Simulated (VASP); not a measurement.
# Sn2Ir (Fm-3m) in VASP: a series of runs

The runs below take Sn2Ir through single point, with PBEsol+D3(BJ).

Everything below comes from runs of VASP 6.6.1. Logs are shortened: lines on timing, memory, paths and dates and some standing lists are left out, and cuts for length are marked.

## (1) Starting point

It takes space group Fm-3m (No. 225, cubic). The conventional cell has a = 6.394 Å, b = 6.394 Å, c = 6.394 Å, α = 90.00°, β = 90.00°, γ = 90.00°. Sn (site symmetry -43m) is surrounded by 4 Ir at 2.77 Å. Around Ir (site symmetry m-3m) lie 8 Sn at 2.77 Å.

## (2) Single point, PBEsol+D3(BJ)

The input, INCAR:

```
  PREC = Accurate
  ENCUT = 520
  EDIFF = 1E-6
  ISMEAR = 0
  SIGMA = 0.1
  LREAL = False
  LASPH = True
  NELM = 100
  ALGO = Normal
  ISIF = 2
  LWAVE = False
  LCHARG = True
  GGA = PS
  IVDW = 12
  LELF = True
  LVHAR = True
  NBANDS = 26
```

The input, KPOINTS:

```
Automatic mesh
0
Gamma
  6 6 6
```

The input, POSCAR:

```
Sn2Ir
1.0
    0.0000000000      3.1969221436      3.1969221436
    3.1969221436      0.0000000000      3.1969221436
    3.1969221436      3.1969221436      0.0000000000
Sn Ir
2 1
Direct
    0.2500000000      0.2500000000      0.2500000000
    0.7500000000      0.7500000000      0.7500000000
    0.0000000000      0.0000000000      0.0000000000
```

Potentials or basis: VASP PAW PBE potentials, release 64 (Sn_d, Ir).

Started as:

```bash
cat potpaw_PBE.64/Sn_d/POTCAR potpaw_PBE.64/Ir/POTCAR > POTCAR
mpirun -np 1 vasp_std > vasp.out
```

OUTCAR:

```text
PREC = Accurate
   ENCUT = 520
   EDIFF = 1E-6
   ISMEAR = 0
   LREAL = False
   LASPH = True
   NELM = 100
   ISIF = 2
   GGA = PS
   IVDW = 12
 IVDW          = 12

 ion  position               nearest neighbor table
   1  0.250  0.250  0.250-   3 2.77   3 2.77   3 2.77   3 2.77   2 3.20   2 3.20   2 3.20   2 3.20
                             2 3.20   2 3.20
   2  0.750  0.750  0.750-   3 2.77   3 2.77   3 2.77   3 2.77   1 3.20   1 3.20   1 3.20   1 3.20
                             1 3.20   1 3.20
   3  0.000  0.000  0.000-   2 2.77   2 2.77   2 2.77   1 2.77   2 2.77   1 2.77   1 2.77   1 2.77

  LATTYP: Found a face centered cubic cell.
 ALAT       =     6.3938442872

  Lattice vectors:

 A1 = (   0.0000000000,   3.1969221436,   3.1969221436)
 A2 = (   3.1969221436,   0.0000000000,   3.1969221436)
 A3 = (   3.1969221436,   3.1969221436,   0.0000000000)

Analysis of symmetry for initial positions (statically):
=====================================================================
 Subroutine PRICEL returns:
 Original cell was already a primitive cell.

 Routine SETGRP: Setting up the symmetry group for a
 face centered cubic supercell.

 Subroutine GETGRP returns: Found 48 space group operations
 (whereof 48 operations were pure point group operations)
 out of a pool of 48 trial point group operations.

The static configuration has the point symmetry O_h .

Analysis of symmetry for dynamics (positions and initial velocities):
=====================================================================
 Subroutine PRICEL returns:
 Original cell was already a primitive cell.

 Routine SETGRP: Setting up the symmetry group for a
 face centered cubic supercell.

 Subroutine GETGRP returns: Found 48 space group operations
 (whereof 48 operations were pure point group operations)
 out of a pool of 48 trial point group operations.

The dynamic configuration has the point symmetry O_h .

 Subroutine INISYM returns: Found 48 space group operations
 (whereof 48 operations are pure point group operations),
 and found     1 'primitive' translations

----------------------------------------------------------------------------------------

                                     Primitive cell

  volume of cell :      65.3471

  direct lattice vectors                    reciprocal lattice vectors
     0.000000000  3.196922144  3.196922144    -0.156400431  0.156400431  0.156400431
     3.196922144  0.000000000  3.196922144     0.156400431 -0.156400431  0.156400431
     3.196922144  3.196922144  0.000000000     0.156400431  0.156400431 -0.156400431

  length of vectors
     4.521130653  4.521130653  4.521130653     0.270893492  0.270893492  0.270893492

  position of ions in fractional coordinates (direct lattice)
     0.250000000  0.250000000  0.250000000
     0.750000000  0.750000000  0.750000000
     0.000000000  0.000000000  0.000000000

  ion indices of the primitive-cell ions
   primitive index   ion index
                 1           1
                 2           2
                 3           3

----------------------------------------------------------------------------------------

 KPOINTS: Automatic mesh

Automatic generation of k-mesh.
 Grid dimensions read from file:
 generate k-points for:    6    6    6

 Generating k-lattice:

  Cartesian coordinates                     Fractional coordinates (reciprocal lattice)
    -0.026066738  0.026066738  0.026066738     0.166666667  0.000000000  0.000000000
     0.026066738 -0.026066738  0.026066738     0.000000000  0.166666667  0.000000000
     0.026066738  0.026066738 -0.026066738     0.000000000  0.000000000  0.166666667

  Length of vectors
     0.045148915  0.045148915  0.045148915

  Shift w.r.t. Gamma in fractional coordinates (k-lattice)
     0.000000000  0.000000000  0.000000000

 Subroutine IBZKPT returns following result:
 ===========================================

 Found     16 irreducible k-points:

 Following reciprocal coordinates:
            Coordinates               Weight
  0.000000  0.000000  0.000000      1.000000
  0.166667  0.000000  0.000000      8.000000
  0.333333  0.000000  0.000000      8.000000
  0.500000  0.000000  0.000000      4.000000
  0.166667  0.166667  0.000000      6.000000
  0.333333  0.166667  0.000000     24.000000
[... 8 lines left out ...]
 -0.333333  0.333333  0.166667     24.000000
 -0.333333  0.500000  0.166667     12.000000
   k-points           NKPTS =     16   k-points in BZ     NKDIM =     16   number of bands    NBANDS=     26
   number of dos      NEDOS =    301   number of ions     NIONS =      3
   total plane-waves  NPLWV =  46656
   dimension x,y,z NGX =    36 NGY =   36 NGZ =   36
   dimension x,y,z NGXF=    72 NGYF=   72 NGZF=   72
   ions per type =               2   1
   NGX,Y,Z   is equivalent  to a cutoff of  13.24, 13.24, 13.24 a.u.
   NGXF,Y,Z  is equivalent  to a cutoff of  26.48, 26.48, 26.48 a.u.
 SYSTEM =  unknown system
   PREC   = accura    normal or accurate (medium, high low for compatibility)
   ISTART =      0    job   : 0-new  1-cont  2-samecut
   ICHARG =      2    charge: 1-file 2-atom 10-const
   ISPIN  =      1    spin polarized calculation?
   LNONCOLLINEAR =      F non collinear calculations
   LSORBIT =      F    spin-orbit coupling
   LASPH  =      T    aspherical Exc in radial PAW
   ENCUT  =  520.0 eV  38.22 Ry    6.18 a.u.   8.41  8.41  8.41*2*pi/ulx,y,z
   NELM   =    100;   NELMIN=  2; NELMDL= -5     # of ELM steps
   EDIFF  = 0.1E-05   stopping-criterion for ELM
   LREAL  =      F    real-space projection
   EDIFFG = 0.1E-04   stopping-criterion for IOM
   NSW    =      0    number of steps for IOM
   IBRION =     -1    ionic relax: 0-MD 1-quasi-New 2-CG
   NFREE  =      0    steps in history (QN), initial steepest desc. (CG)
   ISIF   =      2    stress and relaxation
   ISYM   =      2    0-nonsym 1-usesym 2-fastsym
   POTIM  = 0.5000    time-step for ionic-motion
   TEBEG  =    0.0;   TEEND  =   0.0 temperature during run
   PSTRESS=    0.0 pullay stress
   NELECT =      37.0000    total number of electrons
   NUPDOWN=      -1.0000    fix difference up-down
   EMIN   =  10.00;   EMAX   =-10.00  energy-range for DOS
   EFERMI =   0.00;   METHOD = LEGACY
   ISMEAR =     0;   SIGMA  =   0.10  broadening in eV -4-tet -1-fermi 0-gaus
   EFERMI_NEDOS =   21; number of points for ismear=-14 and -15
   IALGO  =     38    algorithm
   IMIX   =      4    mixing-type and parameters
     AMIX     =   0.40;   BMIX     =  1.00
     AMIX_MAG =   1.60;   BMIX_MAG =  1.00
  volume/ion in A,a.u.               =      21.78       146.99
  Fermi-wavevector in a.u.,A,eV,Ry     =   1.354358  2.559365 24.956956  1.834284
  Thomas-Fermi vector in A             =   2.481536
   LORBIT       =      0    0 simple, 1 ext, 2 COOP (PROOUT), +10 PAW based schemes
   GGA     = PS    functional components
   LHFCALC =     F    Hartree Fock is set to
   AEXX    =    0.0000 exact exchange contribution
   IVDW    =    12    specifies the selected vdW correction
   LEPSILON=     F    determine dielectric tensor
   LRPA    =     F    only Hartree local field effects (RPA)
 non-spin polarized calculation
 Gauss-broadening in eV      SIGMA  =   0.10
  energy-cutoff  :      520.00
  volume of cell :       65.35
 maximum number of plane-waves:      1807
 NGX is ok and might be reduce to    36
   NGX = 17   NGY = 17   NGZ = 17

 number of electron      37.0000007 magnetization

 Free energy of the ion-electron system (eV)
  ---------------------------------------------------
  ext. energy  EPLUGINS =         0.00000000
  ---------------------------------------------------
  free energy    TOTEN  =       -19.24333745 eV

  energy without entropy =      -19.22917946  energy(sigma->0) =      -19.23625846

 E-fermi :   8.5205     XC(G=0): -11.3655

 val. band max:        8.5165935856   @ k =   0.3333   0.1667   0.0000
 cond. band min:       8.5251019130   @ k =   0.3333   0.1667   0.0000
 fundamental gap:      0.0085083274
 Fermi energy:         8.5204733532

 k-point     1 :       0.0000    0.0000    0.0000
  band No.  band energies     occupation
      1     -12.8833      2.00000
      2     -12.8833      2.00000
      3     -12.7748      2.00000
      4     -12.7748      2.00000
      5     -12.7748      2.00000
      6     -12.6243      2.00000
[... 18 lines left out ...]
     25      13.0808      0.00000
     26      13.0808      0.00000

 k-point     2 :       0.1667    0.0000    0.0000
  band No.  band energies     occupation
      1     -12.8579      2.00000
      2     -12.8579      2.00000
      3     -12.7709      2.00000
      4     -12.7643      2.00000
      5     -12.7643      2.00000
      6     -12.6337      2.00000
[... 18 lines left out ...]
     25      14.1743      0.00000
     26      14.1743      0.00000

 k-point     3 :       0.3333    0.0000    0.0000
  band No.  band energies     occupation
      1     -12.7888      2.00000
      2     -12.7888      2.00000
      3     -12.7502      2.00000
      4     -12.7360      2.00000
      5     -12.7360      2.00000
      6     -12.6599      2.00000
[... 18 lines left out ...]
     25      15.9911      0.00000
     26      15.9911      0.00000

 k-point     4 :       0.5000    0.0000    0.0000
  band No.  band energies     occupation
      1     -12.7178      2.00000
      2     -12.7024      2.00000
      3     -12.7024      2.00000
      4     -12.6982      2.00000
      5     -12.6982      2.00000
      6     -12.6954      2.00000
[... 18 lines left out ...]
     25      17.2938      0.00000
     26      17.2944      0.00000

 k-point     5 :       0.1667    0.1667    0.0000
  band No.  band energies     occupation
      1     -12.8783      2.00000
      2     -12.8250      2.00000
      3     -12.7834      2.00000
      4     -12.7558      2.00000
      5     -12.7558      2.00000
      6     -12.6407      2.00000
[... 18 lines left out ...]
     25      15.4595      0.00000
     26      15.4595      0.00000

 k-point     6 :       0.3333    0.1667    0.0000
  band No.  band energies     occupation
      1     -12.8501      2.00000
      2     -12.7801      2.00000
      3     -12.7564      2.00000
      4     -12.7318      2.00000
      5     -12.7316      2.00000
      6     -12.6644      2.00000
[... 195 lines left out ...]
 k-point    13 :       0.5000    0.5000    0.0000
  band No.  band energies     occupation
      1     -12.8636      2.00000
      2     -12.8091      2.00000
      3     -12.7575      2.00000
      4     -12.6978      2.00000
      5     -12.6978      2.00000
      6     -12.6900      2.00000
[... 18 lines left out ...]
     25      17.9294      0.00000
     26      19.3149      0.00000

 k-point    14 :       0.5000    0.3333    0.1667
  band No.  band energies     occupation
      1     -12.8306      2.00000
      2     -12.7751      2.00000
      3     -12.7170      2.00000
      4     -12.7121      2.00000
      5     -12.7001      2.00000
      6     -12.6968      2.00000
[... 18 lines left out ...]
     25      16.7438      0.00000
     26      17.9943      0.00000

 k-point    15 :      -0.3333    0.3333    0.1667
  band No.  band energies     occupation
      1     -12.7820      2.00000
      2     -12.7819      2.00000
      3     -12.7517      2.00000
      4     -12.7354      2.00000
      5     -12.6966      2.00000
      6     -12.6932      2.00000
[... 18 lines left out ...]
     25      16.0151      0.00000
     26      18.9965      0.00000

 k-point    16 :      -0.3333    0.5000    0.1667
  band No.  band energies     occupation
      1     -12.8254      2.00000
      2     -12.7810      2.00000
      3     -12.7734      2.00000
      4     -12.7191      2.00000
      5     -12.6957      2.00000
      6     -12.6917      2.00000
[... 18 lines left out ...]
     25      17.6990      0.00000
     26      18.9476      0.00000

------------------------ aborting loop because EDIFF is reached ----------------------------------------

 Edisp (eV)   -1.44336

 E8    (eV) :    -1.0124

  FORCE on cell =-STRESS in cart. coord.  units (eV):
  Direction    XX          YY          ZZ          XY          YZ          ZX
  --------------------------------------------------------------------------------------
  -------------------------------------------------------------------------------------
  Total      -2.53969    -2.53969    -2.53969    -0.00000    -0.00000    -0.00000
  in kB     -62.26799   -62.26799   -62.26799    -0.00000    -0.00000    -0.00000
  external pressure =      -62.27 kB  Pullay stress =        0.00 kB

 VOLUME and BASIS-vectors are now :
 -----------------------------------------------------------------------------
  energy-cutoff  :      520.00
  volume of cell :       65.35
      direct lattice vectors                 reciprocal lattice vectors
     0.000000000  3.196922144  3.196922144    -0.156400431  0.156400431  0.156400431
     3.196922144  0.000000000  3.196922144     0.156400431 -0.156400431  0.156400431
     3.196922144  3.196922144  0.000000000     0.156400431  0.156400431 -0.156400431

 POSITION                                       TOTAL-FORCE (eV/Angst)
 -----------------------------------------------------------------------------------
      1.59846      1.59846      1.59846        -0.000000     -0.000000      0.000000
      4.79538      4.79538      4.79538         0.000000      0.000000     -0.000000
      0.00000      0.00000      0.00000         0.000000      0.000000      0.000000
 -----------------------------------------------------------------------------------
    total drift:                                0.000000      0.000000      0.000000

  FREE ENERGIE OF THE ION-ELECTRON SYSTEM (eV)
  ---------------------------------------------------
  free  energy   TOTEN  =       -20.6866932793 eV

  energy  without entropy=      -20.6725352814  energy(sigma->0) =      -20.67961428
```

It took 13 s on 1 thread of Intel Xeon 6975P-C (Granite Rapids), shared host; peak memory 0.21 GiB.

What came out:

```yaml
Free_energy: -20.6867 eV
Pressure: -6.2 GPa
Band_gap_on_the_k_mesh: none (metal or under the smearing width)
Dispersion_energy_per_atom: -0.481 eV
```

Caveat: the PAW data sets were made with another functional, which shifts forces and pressure a little; pairwise dispersion overbinds metals, which lowers pressure and volume.

(Continued in part 2 of 2.)
